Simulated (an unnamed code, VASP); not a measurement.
# Ag2O in two plane-wave programs, part 2 of 2

Aim: how closely do two programs agree when they are given the same cell, functional and k mesh?  The structure shown is frame 180 of VASP's trajectory.

VASP 6.6.1 and the unnamed code.

So far: Set-up; VASP: dynamics, PBE with D3(BJ).

### Step 3. The unnamed code: single point, PBE with D3(BJ)

Level of this step: the unnamed code beside VASP: Kohn-Sham DFT, plane waves, PBE with D3(BJ) (unnamed code).

The unnamed code runs on its default PAW (the set named soft_2) files.

The same cell, functional, mesh and smearing now go to the unnamed code, which takes its cutoff from its data sets.

Input file input.yaml:

```yaml
crystal:
  lattice:
    - [-4.756528, 4.756528, 4.756528]
    - [4.756528, -4.756528, 4.756528]
    - [4.756528, 4.756528, -4.756528]
  atoms:
    - { symbol: Ag, position: [0.4965830118, 0.7468377144, 0.5158475888] }
    - { symbol: Ag, position: [0.9722294287, 0.2910618628, 0.5209096635] }
    - { symbol: Ag, position: [0.0567407571, 0.8192088851, 0.0420739666] }
    - { symbol: Ag, position: [0.6033515413, 0.2588115743, 0.0282231073] }
    - { symbol: Ag, position: [0.4412203292, 0.4256644447, 0.7274345909] }
    - { symbol: Ag, position: [0.9397255729, 0.9862525775, 0.6669553927] }
    - { symbol: Ag, position: [0.9756459964, 0.4872569866, 0.2163794684] }
    - { symbol: Ag, position: [0.5417216508, 0.9581916684, 0.2953672721] }
    - { symbol: Ag, position: [0.7926318315, 0.5356716075, 0.5190421459] }
    - { symbol: Ag, position: [0.1925669312, 0.8989256449, 0.4847834387] }
    - { symbol: Ag, position: [0.225425983, 0.5065059009, 0.0517018926] }
    - { symbol: Ag, position: [0.7650479825, 0.0077017207, 0.9267621887] }
    - { symbol: Ag, position: [0.2772738855, 0.2732321769, 0.2357577838] }
    - { symbol: Ag, position: [0.6995817853, 0.7183547012, 0.1759362291] }
    - { symbol: Ag, position: [0.7218133689, 0.2723677859, 0.714746029] }
    - { symbol: Ag, position: [0.2886890396, 0.8028584085, 0.8806099743] }
    - { symbol: O, position: [0.5242611838, 0.4884728945, 0.4983790698] }
    - { symbol: O, position: [0.9640589733, 0.0078184129, 0.4218978633] }
    - { symbol: O, position: [0.9657720926, 0.5186007525, 0.9813954632] }
    - { symbol: O, position: [0.5805208127, 0.0269730358, 0.0796897443] }
    - { symbol: O, position: [0.0582437442, 0.044628561, 0.9546606264] }
    - { symbol: O, position: [0.4304124038, 0.4230855258, 0.9752425509] }
    - { symbol: O, position: [0.4708322999, 0.9780437538, 0.5067972937] }
    - { symbol: O, position: [0.0716325858, 0.5871824154, 0.5648733278] }
hamiltonian:
  xc: pbe
  pseudopotentials: { kind: paw }
  dispersion: d3bj
kpoints:
  mp_grid: { grid: [2, 2, 2] }
scf:
  occupations: { method: fermi_dirac, width: 0.0776 }
  n_extra_bands: 10
output:
  forces: true
  stress: true
  eigenvalues: true
```

Launch:

```bash
$ dft run input.yaml --threads 4 --pin off --max-ram 18432MiB --backend cpu --events-out ev --progress --plain --runs-dir out
```

Numbers of over 12 decimals in the logs are rounded to 6 here.

Log:

```text
scf.n_extra_bands = 10 over 176 filled bands (N_el = 352.0): the run solves 186 bands
Engine: dft, aarch64-unknown-linux-gnu
Pseudopotentials: kind: paw
Pseudopotential: Ag, paw, valence charge 19, recommended cutoff 420 eV (normal), Ag.paw
Pseudopotential: O, paw, valence charge 6, recommended cutoff 420 eV (normal), O.paw
Functional definition: PBE
  parameter kappa = 0.804
  parameter beta = 0.066725
  exchange = pbe_x(kappa = kappa, mu = beta*pi^2/3)
  correlation = pbe_c(beta = beta)
Crystal: 24 atoms, lattice volume = 430.457 Å³
Basis set: ecut = 420 eV, 8391 PW (Γ), exchange–correlation on 120×120×120 points (8 copies of the dense FFT grid, shifted against one another)
Bands: 186, of which v1, the nominal top of the filled ones, is band 176 counted from 1 (175 counted from 0)
Symmetry: 1 space group operations
Space group: P1 (ITA 1), of the structure as read, at distance tolerance 7.6e-5 Å
k-points: 8
Non-local potential: Ag, projectors of the file, l = 0: 3, l = 1: 2, l = 2: 2, l = 3: 1
Non-local potential: O, projectors of the file, l = 0: 2, l = 1: 2, l = 2: 1
PAW form: soft (Blöchl's): semilocal exchange-correlation on the pseudo side does not see the compensation charge
PAW one-centre angular grid: Ag, 590 points (default); XC on 64 Gauss nodes
PAW one-centre angular grid: O, 110 points (default); XC on 64 Gauss nodes
Initial density: superposition of atomic densities (neutral atoms: chi_scale 0, normalization atom), corrected by the library's trained network
Initial wavefunctions: pseudopotential atomic-orbital guess
Functional: x = pbe(κ = 0.804, μ = 0.219515), c = pbe(β = 0.066725)
SCF iter   1: F=—  HF=-125974.934924 eV  |F-HF|=—  |Δ(HF+E_count)|=         —  Δρ=3.84e-3  dr2=3.79e-2  ethr=1.77e-3  ⟨swp⟩=4.0  Hψ=4530  notcnv=0
preconditioner: auto → LDOS  [insulator: Δε(μ)=0.725 eV  Ē_g=6.485 eV  σ=0.078 eV  W_gap=0.69  n_scr=134 (ndim 8)  ℏωp=26.8 eV  f_vac=0.079  D(μ)=2.79/eV (n_scr^D=12)  ε∞_Penn≈18.1  β→1.0]
SCF iter   2: F=—  HF=-125974.953525 eV  |F-HF|=—  |Δ(HF+E_count)|=   1.86e-2  Δρ=2.33e-3  dr2=3.25e-2  ethr=1.08e-5  ⟨swp⟩=2.0  Hψ=3081  notcnv=0
SCF iter   3: F=—  HF=-125974.946256 eV  |F-HF|=—  |Δ(HF+E_count)|=   7.27e-3  Δρ=6.47e-4  dr2=2.83e-3  ethr=9.23e-6  ⟨swp⟩=2.0  Hψ=2361  notcnv=0
SCF iter   4: F=—  HF=-125974.945601 eV  |F-HF|=—  |Δ(HF+E_count)|=   6.56e-4  Δρ=1.41e-4  dr2=6.29e-5  ethr=8.03e-7  ⟨swp⟩=2.0  Hψ=2354  notcnv=0
SCF iter   5: F=—  HF=-125974.945418 eV  |F-HF|=—  |Δ(HF+E_count)|=   1.83e-4  Δρ=4.41e-5  dr2=9.26e-6  ethr=1.79e-8  ⟨swp⟩=2.0  Hψ=2880  notcnv=0
SCF iter   6: F=—  HF=-125974.945418 eV  |F-HF|=—  |Δ(HF+E_count)|=   2.13e-7  Δρ=1.30e-5  dr2=6.19e-7  ethr=2.63e-9  ⟨swp⟩=2.0  Hψ=2752  notcnv=0
SCF iter   7: F=-125974.945418 eV  HF=-125974.945418 eV  |F-HF|=3.11e-8  |Δ(HF+E_count)|=   1.65e-7  Δρ=3.71e-6  dr2=3.35e-8  ethr=2.84e-11  ⟨swp⟩=6.6  Hψ=5538  notcnv=0
SCF 1 converged in 7 iterations: F = -125974.945418 eV  dr2 = 3.35e-8
  greatest PAW one-centre occupation: 1.000 electrons in one spin orbital (limit 2), on the Ag atom at site 8 (counted from 0), in its partial waves of l = 0
SCF converged after 7 iterations
Free energy (F): -125974.945418 eV
Harris-Foulkes:  -125974.945418 eV  (|F-HF|=3.11e-8)
Internal energy: -125974.876996 eV  (E = F + TS)
E sigma→0 (E₀):  -125974.911207 eV
Entropy (-TS):   -0.068422 eV (-2.851 meV/atom)
Fermi energy:    10.300085 eV
--- Per-component energies (eV) ---
  E_band       = -5448.714112
  E_kinetic    = 9812.039603
  E_local      = -48306.775736  (includes V_loc(G=0)·N_el)
  E_nonlocal   = 1692.525427
  E_hartree    = 21358.649812
  E_xc         = -3522.924867
  E_vxc        = -4476.739809  (∫ρ·V_xc dr)
  E_paw        = -63708.021354  (= ΣΔE_a)
  E_vpaw       = -6887.074631  (= ΣTr[D̂ρ^β])
  E_aug_tail   = 0.024018  (compensation charges beyond the density's cutoff)
  E_ewald      = -43292.845831
  E_disp       = -7.548068  (pairwise vdW)
  E_smearing   = -0.068422  (= −TS)
  E_closure    = -0.000000  (closes the sum)
  Σ components = -125974.945418   (vs F -125974.945418, Δ=0.00e0)
--- Forces (eV/Å), atoms counted from 1 ---
  atom   1  Ag    -1.22239485     0.96097865    -0.91110732
  atom   2  Ag    -0.55443831     0.24931485     0.20124998
  atom   3  Ag     0.41162577    -0.51323166    -0.29075948
  atom   4  Ag     0.87349705    -2.00463811    -0.73464780
  atom   5  Ag    -0.40932938    -0.44945779     0.80464791
  atom   6  Ag    -0.52973251    -0.45554115     0.74515556
  atom   7  Ag     1.36682064     2.25618300    -0.21194009
  atom   8  Ag    -0.68140738    -0.90850488     1.12372843
  atom   9  Ag     0.06153693     0.04434384     0.11455557
  atom  10  Ag     0.88417471    -0.87543120    -0.30775087
  atom  11  Ag    -1.11715002     0.61124250     0.97940984
  atom  12  Ag     0.34638463     0.62812859    -0.14883209
  atom  13  Ag    -0.33178502    -0.23956390    -0.07304520
  atom  14  Ag    -0.06072033     0.37949656    -0.02497034
  atom  15  Ag    -0.11892630     0.10776300    -0.37944749
  atom  16  Ag    -1.19621170    -0.69785984     0.10308411
  atom  17  O      1.46576865     0.16497528    -0.56994403
  atom  18  O     -0.43700761    -0.01036306    -0.59681169
  atom  19  O      0.19810926    -1.13771179     0.70384602
  atom  20  O     -0.60826601     1.00790189     0.20818943
  atom  21  O      0.42040448     0.45114053    -1.04640616
  atom  22  O      0.21659294     0.47729877     0.38546690
  atom  23  O      1.36841487     0.25013801    -0.19308213
  atom  24  O     -0.34595572    -0.29662228     0.11945385
  max |Σ_I F_I| component: 4.29e-5 eV/Å
--- Stress (GPa, compression-positive) ---
       -1.756392       0.327740      -0.539147
        0.327740      -0.930740       0.801994
       -0.539148       0.801994      -0.874112
  P = ⅓ Tr σ = -1.1871 GPa (-11.871 kbar)
--- Band table (eV; the first three rows and the last of 8) ---
  k-point 0: bands = [... 172 lower, 9.8723, 9.9478, 10.0678, 10.0996, 10.2321, 11.8944, 12.0709, 12.1843, ... 6 higher]
  k-point 1: bands = [... 172 lower, 9.8476, 9.9365, 9.9713, 10.0880, 11.0171, 11.2740, 12.2836, 12.4138, ... 6 higher]
  k-point 2: bands = [... 172 lower, 9.7878, 9.8216, 9.9393, 10.1138, 11.0882, 11.2485, 12.1419, 12.3453, ... 6 higher]
  k-point 7: bands = [... 172 lower, 9.8337, 9.8827, 9.9670, 10.0812, 11.5190, 11.7270, 11.8994, 12.0015, ... 6 higher]
```

Run time: 10 s. Hardware: 4 threads of Arm Neoverse V1, shared host; peak memory 1.9 GiB; 40 s of CPU time.

The run ends at a pressure of -1.19 GPa, with forces up to 2.6 eV/Å.

### Step 4. Differences

Known differences besides the PAW data sets themselves: the data sets hold 352 valence electrons in the unnamed code (default PAW (the set named soft_2) files) and 224 in VASP; the cutoff is 420 eV in the unnamed code and 340 eV in VASP (PREC = Normal, projectors in real space); VASP leaves aspherical gradient terms in its spheres out (LASPH is not set), the unnamed code keeps them. Total energies have different zeros and are not compared.

Forces on 10 of the 24 atoms, picked by the larger force of the two programs (eV/Å; atoms numbered as in POSCAR):

| atom | unnamed code x, y, z | VASP x, y, z |
| --- | --- | --- |
| Ag1 | -1.222, 0.961, -0.911 | -1.220, 0.961, -0.914 |
| Ag4 | 0.873, -2.005, -0.735 | 0.877, -1.995, -0.735 |
| Ag7 | 1.367, 2.256, -0.212 | 1.377, 2.235, -0.206 |
| Ag8 | -0.681, -0.909, 1.124 | -0.682, -0.909, 1.136 |
| Ag10 | 0.884, -0.875, -0.308 | 0.884, -0.871, -0.305 |
| Ag11 | -1.117, 0.611, 0.979 | -1.117, 0.609, 0.969 |
| Ag16 | -1.196, -0.698, 0.103 | -1.203, -0.702, 0.105 |
| O17 | 1.466, 0.165, -0.570 | 1.461, 0.158, -0.573 |
| O19 | 0.198, -1.138, 0.704 | 0.204, -1.133, 0.709 |
| O23 | 1.368, 0.250, -0.193 | 1.370, 0.250, -0.191 |

The forces differ by 8.1 meV/Å r.m.s., which is 1.1 % of the r.m.s. force of 0.73 eV/Å (both taken over all components).

### Step 5. What came out

```yaml
r_m_s_force_difference_single_point_pbe_with_d3_bj: 1.1 % of the r.m.s. force
```

What this shows: The r.m.s. force difference is 1.1 % of the r.m.s. force (single point, PBE with D3(BJ)), within the 3 % picked in this series as the mark of a large difference. How closely two codes agree says nothing of how well the functional describes the real material.

[Lines on the potential files, build, host, timing and source positions are cut from VASP's logs without a mark.]

[Logs are printed without paths, hosts, clocks, repeated set-up lines and the standing remarks that a program may print on its own settings, such as how far it seeks lower states.]

[Hosts, paths, dates, database ids (printed as entryN), source tags and the programs' standing remarks are cut or masked in the printed files.]
